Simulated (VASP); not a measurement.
Write the native input for VASP 6.6.1 that does the following.

```
Task                   : single point
Functional             : PBE
Potentials or basis    : VASP PAW PBE potentials, release 64 (I, Ca_sv)
Cutoff                 : 500 eV
k mesh                 : 7 × 7 × 6
Occupations            : fermi-dirac, width 0.05 eV
Spin                   : no spin polarisation
Dipole correction      : no
Further INCAR settings : ALGO = Normal; EDIFF = 1e-06; NBANDS = 16
```

The structure of CaI lies in POSCAR:

```
CaI
1.0
    4.1468204634      0.0000000000      0.0000000000
   -2.0734102317      3.5912518662      0.0000000000
    0.0000000000      0.0000000000      4.5762290000
I Ca
1 1
Direct
    0.6666666667      0.3333333333      0.0000000000
    0.0000000000      0.0000000000      0.5000000000
```

The input as run:

INCAR

```
SYSTEM = CaI
ALGO     = Normal         ! electronic algorithm
EDIFF    = 1E-6           ! SCF threshold, eV
ENCUT    = 500            ! plane-wave cutoff, eV
GGA      = PE             ! functional
GGA_COMPAT= .FALSE.      
ISIF     = 2              ! what is computed and relaxed
ISMEAR   = -1             ! smearing method
LASPH    = .TRUE.         ! aspherical terms in the spheres
LCHARG   = .FALSE.        ! write CHGCAR
LREAL    = .FALSE.        ! projectors in reciprocal space
LWAVE    = .FALSE.        ! write WAVECAR
NBANDS   = 16             ! bands
NELM     = 120            ! most SCF steps
PREC     = Accurate       ! precision mode
SIGMA    = 0.05           ! smearing width, eV
```

KPOINTS

```
k-points
0
G
  7 7 6
  0 0 0
```

Potentials or basis: VASP PAW PBE potentials, release 64 (I, Ca_sv).

Command:

```sh
$ cat potpaw_PBE.64/I/POTCAR potpaw_PBE.64/Ca_sv/POTCAR > POTCAR
$ mpirun -np 1 vasp_std > vasp.out
```

It gave:

The pressure is 0.0 GPa.

Caveat: an odd number of electrons without spin polarisation forces a metal; a magnetic or distorted state may lie lower.

Run time: 30 s on 1 thread of Intel Xeon 8259CL, with other jobs on the host, peak memory 0.19 GiB.
